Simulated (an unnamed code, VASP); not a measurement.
# Cross-check of TiNi between VASP and the unnamed code

Wanted: the spread between two codes on one cell, functional and k mesh. The cell is taken from a series of runs on this material, whose earlier steps may have relaxed, scaled, displaced or heated it; both programs get it as it stands.

Main program and level: unnamed code; plane waves, with VASP 6.6.1 beside it; PBEsol.

## (1) Starting point

The structure is orthorhombic, space group Cmmm (No. 65). The conventional cell has a = 5.939 Å, b = 5.939 Å, c = 2.970 Å, α = 90.00°, β = 90.00°, γ = 90.00°. Nearest to Ti lie 8 Ni at 2.52 to 2.63 Å. Nearest to Ni lie 8 Ti at 2.52 to 2.63 Å and 1 Ni at 2.69 Å. Farther neighbours are not listed.

Structure file:

```
Ti Ni
1.0
    -2.96961    0.00000    0.00000
     0.00000   -2.96961   -2.96961
     0.00000   -2.96961    2.96961
Ti Ni
2 2
Direct
  0.50000 0.00818 0.50818
  0.50000 0.49182 0.99182
  0.00000 0.52357 0.47643
  0.00000 0.97643 0.02357
```

## (2) VASP: relaxation of cell and atoms, PBEsol, pair 1

The relaxed volume is the usual yardstick between codes: in a stiff, nearly cubic crystal its relative difference is about their pressure difference at one cell divided by the bulk modulus.

Lines of VASP's logs that name or quote its potential files are left out.

File INCAR:

```
SYSTEM = TiNi
PREC = Accurate
ENCUT = 600
EDIFF = 1E-07
NELM = 120
ISMEAR = 1
SIGMA = 0.15
LREAL = .FALSE.
ALGO = Normal
GGA = PS
NBANDS = 28
LASPH = .TRUE.
LORBIT = 11
LWAVE = .FALSE.
LCHARG = .FALSE.
ISIF = 3
IBRION = 2
NSW = 80
EDIFFG = -0.005
GGA_COMPAT = .FALSE.
NELMIN = 4
KPAR = 2
```

File POSCAR:

```
TiNi
1.0
   -2.9696100000      0.0000000000      0.0000000000
    0.0000000000     -2.9696100000     -2.9696100000
    0.0000000000     -2.9696100000      2.9696100000
Ti Ni
2 2
Direct
    0.5000000000      0.0081780099      0.5081780099
    0.5000000000      0.4918219901      0.9918219901
    0.0000000000      0.5235721189      0.4764278811
    0.0000000000      0.9764278811      0.0235721189
```

File KPOINTS:

```
Automatic mesh
0
Gamma
14 10 10
0 0 0
```

Potentials, in the order of the species: Ti_sv and Ni (PBE family, release 64).

The run is started by

```
mpirun -np 2 vasp_std
```

Numbers of over 12 decimals in the logs are rounded to 6 here.

Output:

```text
[banner, memory and clock lines left out]
running    2 mpi-ranks, on    1 nodes
 distrk:  each k-point on    1 cores,    2 groups
 distr:  one band on    1 cores,    1 groups

 POSCAR found type information on POSCAR TiNi
 POSCAR found :  2 types and       4 ions
|                                                                             |
|               ----> ADVICE to this user running VASP <----                  |
|                                                                             |
|     You enforced a specific xc type in the INCAR file but a different       |
|     [... a line on the potential file left out ...]
|     I HOPE YOU KNOW WHAT YOU ARE DOING!                                     |
|                                                                             |

 LDA part: xc-table for (Slater+PW92), standard interpolation
 POSCAR, INCAR and KPOINTS ok, starting setup
 FFT: planning ... GRIDC
 FFT: planning ... GRID_SOFT
 FFT: planning ... GRID
 WAVECAR not read
 entering main loop
       N       E                     dE             d eps       ncg     rms          rms(c)
DAV:   1     0.449779461750E+03    0.44978E+03   -0.23396E+04 13888   0.232E+03
DAV:   2     0.150423406530E+02   -0.43474E+03   -0.42686E+03 13908   0.536E+02
DAV:   3    -0.313197977970E+02   -0.46362E+02   -0.45256E+02 22676   0.168E+02
DAV:   4    -0.355108395986E+02   -0.41910E+01   -0.41458E+01 20932   0.425E+01
DAV:   5    -0.357045049744E+02   -0.19367E+00   -0.19358E+00 19708   0.763E+00    0.202E+01
DAV:   6    -0.321862993841E+02    0.35182E+01   -0.36388E+01 15884   0.776E+01    0.125E+01
DAV:   7    -0.336187055697E+02   -0.14324E+01   -0.37847E+01 22576   0.628E+01    0.249E+01
DAV:   8    -0.304351219023E+02    0.31836E+01   -0.19606E+01 18908   0.447E+01    0.271E+00
DAV:   9    -0.304341865028E+02    0.93540E-03   -0.97561E-01 21000   0.105E+01    0.211E+00
DAV:  10    -0.304317136447E+02    0.24729E-02   -0.29000E-01 18836   0.549E+00    0.777E-01
DAV:  11    -0.304264151850E+02    0.52985E-02   -0.30345E-02 20776   0.187E+00    0.497E-01
DAV:  12    -0.304244655936E+02    0.19496E-02   -0.91068E-03 18980   0.861E-01    0.117E-01
DAV:  13    -0.304241762341E+02    0.28936E-03   -0.15507E-03 20240   0.335E-01    0.557E-02
DAV:  14    -0.304241619829E+02    0.14251E-04   -0.14727E-04 21528   0.116E-01    0.280E-02
DAV:  15    -0.304241621424E+02   -0.15947E-06   -0.33918E-05 18392   0.721E-02    0.143E-02
DAV:  16    -0.304241607514E+02    0.13909E-05   -0.10174E-05 18560   0.424E-02    0.263E-03
DAV:  17    -0.304241607745E+02   -0.23073E-07   -0.39810E-07 15928   0.635E-03
   1 F= -.30424161E+02 E0= -.30423914E+02  d E =-.304242E+02
[... from here on, the cycles between the ionic steps are left out ...]
   2 F= -.30432570E+02 E0= -.30432124E+02  d E =-.840942E-02
  12 F= -.30477676E+02 E0= -.30478324E+02  d E =-.259032E-02
  13 F= -.30477728E+02 E0= -.30478355E+02  d E =-.264254E-02
  14 F= -.30477405E+02 E0= -.30477997E+02  d E =0.323275E-03
  15 F= -.30478197E+02 E0= -.30478814E+02  d E =-.468966E-03
  16 F= -.30478197E+02 E0= -.30478814E+02  d E =-.468755E-03
  17 F= -.30478076E+02 E0= -.30478699E+02  d E =-.348080E-03
  18 F= -.30478196E+02 E0= -.30478814E+02  d E =-.467670E-03
  19 F= -.30478251E+02 E0= -.30478866E+02  d E =-.548765E-04
 trial-energy change:   -0.000055  1 .order   -0.000055   -0.000067   -0.000044
 step:   3.7261(harm=  3.7261)  dis= 0.00368  next Energy=   -30.478296 (dE=-0.996E-04)
 bond charge predicted
       N       E                     dE             d eps       ncg     rms          rms(c)
DAV:   1    -0.304781281265E+02    0.12281E-03   -0.64019E-02 14848   0.256E+00    0.847E-02
DAV:   2    -0.304783334047E+02   -0.20528E-03   -0.32311E-03 14068   0.526E-01    0.535E-02
DAV:   3    -0.304783762446E+02   -0.42840E-04   -0.53172E-04 19632   0.288E-01    0.928E-02
DAV:   4    -0.304782965709E+02    0.79674E-04   -0.29346E-04 19360   0.212E-01    0.115E-02
DAV:   5    -0.304782948224E+02    0.17485E-05   -0.11603E-05 16408   0.301E-02    0.368E-03
DAV:   6    -0.304782945041E+02    0.31826E-06   -0.14279E-06 18028   0.110E-02    0.116E-03
DAV:   7    -0.304782944946E+02    0.95597E-08   -0.12903E-07  9408   0.407E-03
  20 F= -.30478294E+02 E0= -.30478903E+02  d E =-.985231E-04
 curvature:  -1.87 expect dE=-0.456E-05 dE for cont linesearch -0.109E-07
 trial: gam=-0.00709 g(F)=  0.133E-06 g(S)=  0.230E-05 ort = 0.559E-06 (trialstep = 0.174E+01)
 search vector abs. value=  0.243E-05
 reached required accuracy - stopping structural energy minimisation
```

From OUTCAR (step 2):

```text
ion  position               nearest neighbor table
   1  0.500  0.008  0.508-   3 2.52   4 2.52   3 2.52   4 2.52   3 2.63   4 2.63   3 2.63   4 2.63
                             2 2.87
   2  0.500  0.492  0.992-   3 2.52   4 2.52   3 2.52   4 2.52   3 2.63   4 2.63   3 2.63   4 2.63
                             1 2.87
   3  0.000  0.524  0.476-   1 2.52   2 2.52   1 2.52   2 2.52   2 2.63   2 2.63   1 2.63   1 2.63
                             4 2.69   4 2.98   4 2.98
   4  0.000  0.976  0.024-   1 2.52   2 2.52   1 2.52   2 2.52   2 2.63   2 2.63   1 2.63   1 2.63
                             3 2.69   3 2.98   3 2.98

  LATTYP: Found a simple tetragonal cell.
 ALAT       =     4.1996627370
 C/A-ratio  =     0.7071067812

 Subroutine GETGRP returns: Found  8 space group operations
 (whereof  4 operations were pure point group operations)

The static configuration has the point symmetry C_2v.
 The point group associated with its full space group is D_2h.

 Found    248 irreducible k-points:

   k-points           NKPTS =    248   k-points in BZ     NKDIM =    248   number of bands    NBANDS=     28

   dimension x,y,z NGX =    24 NGY =   36 NGZ =   36
   dimension x,y,z NGXF=    48 NGYF=   72 NGZF=   72

   ENCUT  =  600.0 eV  44.10 Ry    6.64 a.u.   5.93  8.39  8.39*2*pi/ulx,y,z

   NELECT =      44.0000    total number of electrons

 k-points in reciprocal lattice and weights: Automatic mesh
   0.00000000  0.00000000  0.00000000       0.001
   0.07142857  0.00000000  0.00000000       0.001
   0.14285714  0.00000000  0.00000000       0.001
   0.21428571  0.00000000  0.00000000       0.001
   0.28571429  0.00000000  0.00000000       0.001
   0.35714286  0.00000000  0.00000000       0.001
   0.42857143  0.00000000  0.00000000       0.001
   0.50000000  0.00000000  0.00000000       0.001
   0.00000000  0.10000000  0.00000000       0.003
[...]
0.42857143  0.50000000  0.50000000       0.001
   0.50000000  0.50000000  0.50000000       0.001

 average (electrostatic) potential at core
       1 -71.0998       2 -71.0998       3 -81.7634       4 -81.7634

 E-fermi :   9.6682

 k-point     1 :       0.0000    0.0000    0.0000
  band No.  band energies     occupation
    ...
     16       7.5114      2.00000
     17       7.7750      2.00000
     18       7.8223      2.00000
     19       8.1700      2.00000
     20       8.6612      2.00000
     21       9.8244     -0.05785
     22       9.8903     -0.05701
     23       9.9548     -0.02112
     24      10.2153     -0.00000
     25      10.2163     -0.00000
    ...

 k-point     2 :       0.0714    0.0000    0.0000
  band No.  band energies     occupation
    ...
     18       7.8034      2.00000
     19       8.1651      2.00000
     20       8.6742      2.00000
     21       9.6400      1.31240
     22       9.6946      0.70739
     23       9.9390     -0.02845
     24      10.1509     -0.00005
     25      10.3024     -0.00000
     26      12.2493     -0.00000
     27      12.3035     -0.00000
    ...

 k-point     3 :       0.1429    0.0000    0.0000
  band No.  band energies     occupation
    ...
     18       7.7536      2.00000
     19       8.1487      2.00000
     20       8.7078      2.00000
     21       9.1311      2.00001
     22       9.2322      2.00031
     23      10.0321     -0.00320
     24      10.0924     -0.00047
     25      10.5689     -0.00000
     26      11.8471     -0.00000
     27      12.0190     -0.00000
    ...

  Total        0.0041529      0.0063923     -0.0115084      0.0000000      0.0000000      0.0000000
  in kB        0.1274643      0.1961978     -0.3532257      0.0000000      0.0000000      0.0000000
  external PRESSURE =      -0.0098545 kB  Pullay stress =       0.0000000 kB

  energy-cutoff  :      600.00
  volume of cell :       52.20
      direct lattice vectors                 reciprocal lattice vectors
    -2.832307230  0.000000000  0.000000000    -0.353069042  0.000000000  0.000000000
     0.000000000 -2.962887835 -3.110207661     0.000000000 -0.168754279 -0.160760970
     0.000000000 -2.962887835  3.110207661     0.000000000 -0.168754279  0.160760970

 POSITION                                       TOTAL-FORCE (eV/Angst)
 -----------------------------------------------------------------------------------
     -1.41615     -1.58047      1.55510         0.000000      0.001053     -0.000000
     -1.41615     -4.34531      1.55510         0.000000     -0.001053     -0.000000
      0.00000     -2.96289     -0.22189         0.000000      0.000000     -0.000520
      0.00000     -2.96289     -2.88832         0.000000      0.000000      0.000520
 -----------------------------------------------------------------------------------
    total drift:                               -0.000000      0.000000      0.000000

  FREE ENERGIE OF THE ION-ELECTRON SYSTEM (eV)
  ---------------------------------------------------
  free  energy   TOTEN  =       -30.4782944946 eV

  energy  without entropy=      -30.4801188050  energy(sigma->0) =      -30.47890260

 reached required accuracy - stopping structural energy minimisation

 total charge
# of ion       s       p       d       tot
------------------------------------------
    1        2.247   6.171   1.891  10.309
    2        2.247   6.171   1.891  10.309
    3        0.589   0.518   8.320   9.427
    4        0.589   0.518   8.320   9.427
--------------------------------------------------
tot          5.673  13.378  20.421  39.472

[... 3 further parts left out ...]
```

CONTCAR:

```
TiNi
   1.00000000000000
    -2.8323072302533756    0.0000000000000000    0.0000000000000000
     0.0000000000000000   -2.9628878349363155   -3.1102076607933298
     0.0000000000000000   -2.9628878349363155    3.1102076607933298
  Ti              Ni
     2     2
Direct
     0.5000000000000000    0.0167106453000648    0.5167106453000646
     0.5000000000000000    0.4832893546999352    0.9832893546999354
     0.0000000000000000    0.5356712918265846    0.4643287081734152
     0.0000000000000000    0.9643287081734154    0.0356712918265847
```

This run has no spin polarisation, so a moment on Ni, if there is one, isn't seen. The run keeps the 8 symmetry operations of its start, so it cannot find a distortion of lower symmetry.

(Part 1 of 2 ends here.)

[Lines on the potential files, build, host, timing and source positions are cut from VASP's logs without a mark.]

[Logs are printed without paths, hosts, clocks, repeated set-up lines and the standing remarks that a program may print on its own settings, such as how far it seeks lower states.]

[Hosts, paths, dates, database ids (printed as entryN), source tags and the programs' standing remarks are cut or masked in the printed files.]

[VASP runs that did not converge can be left out without a line of their own.]
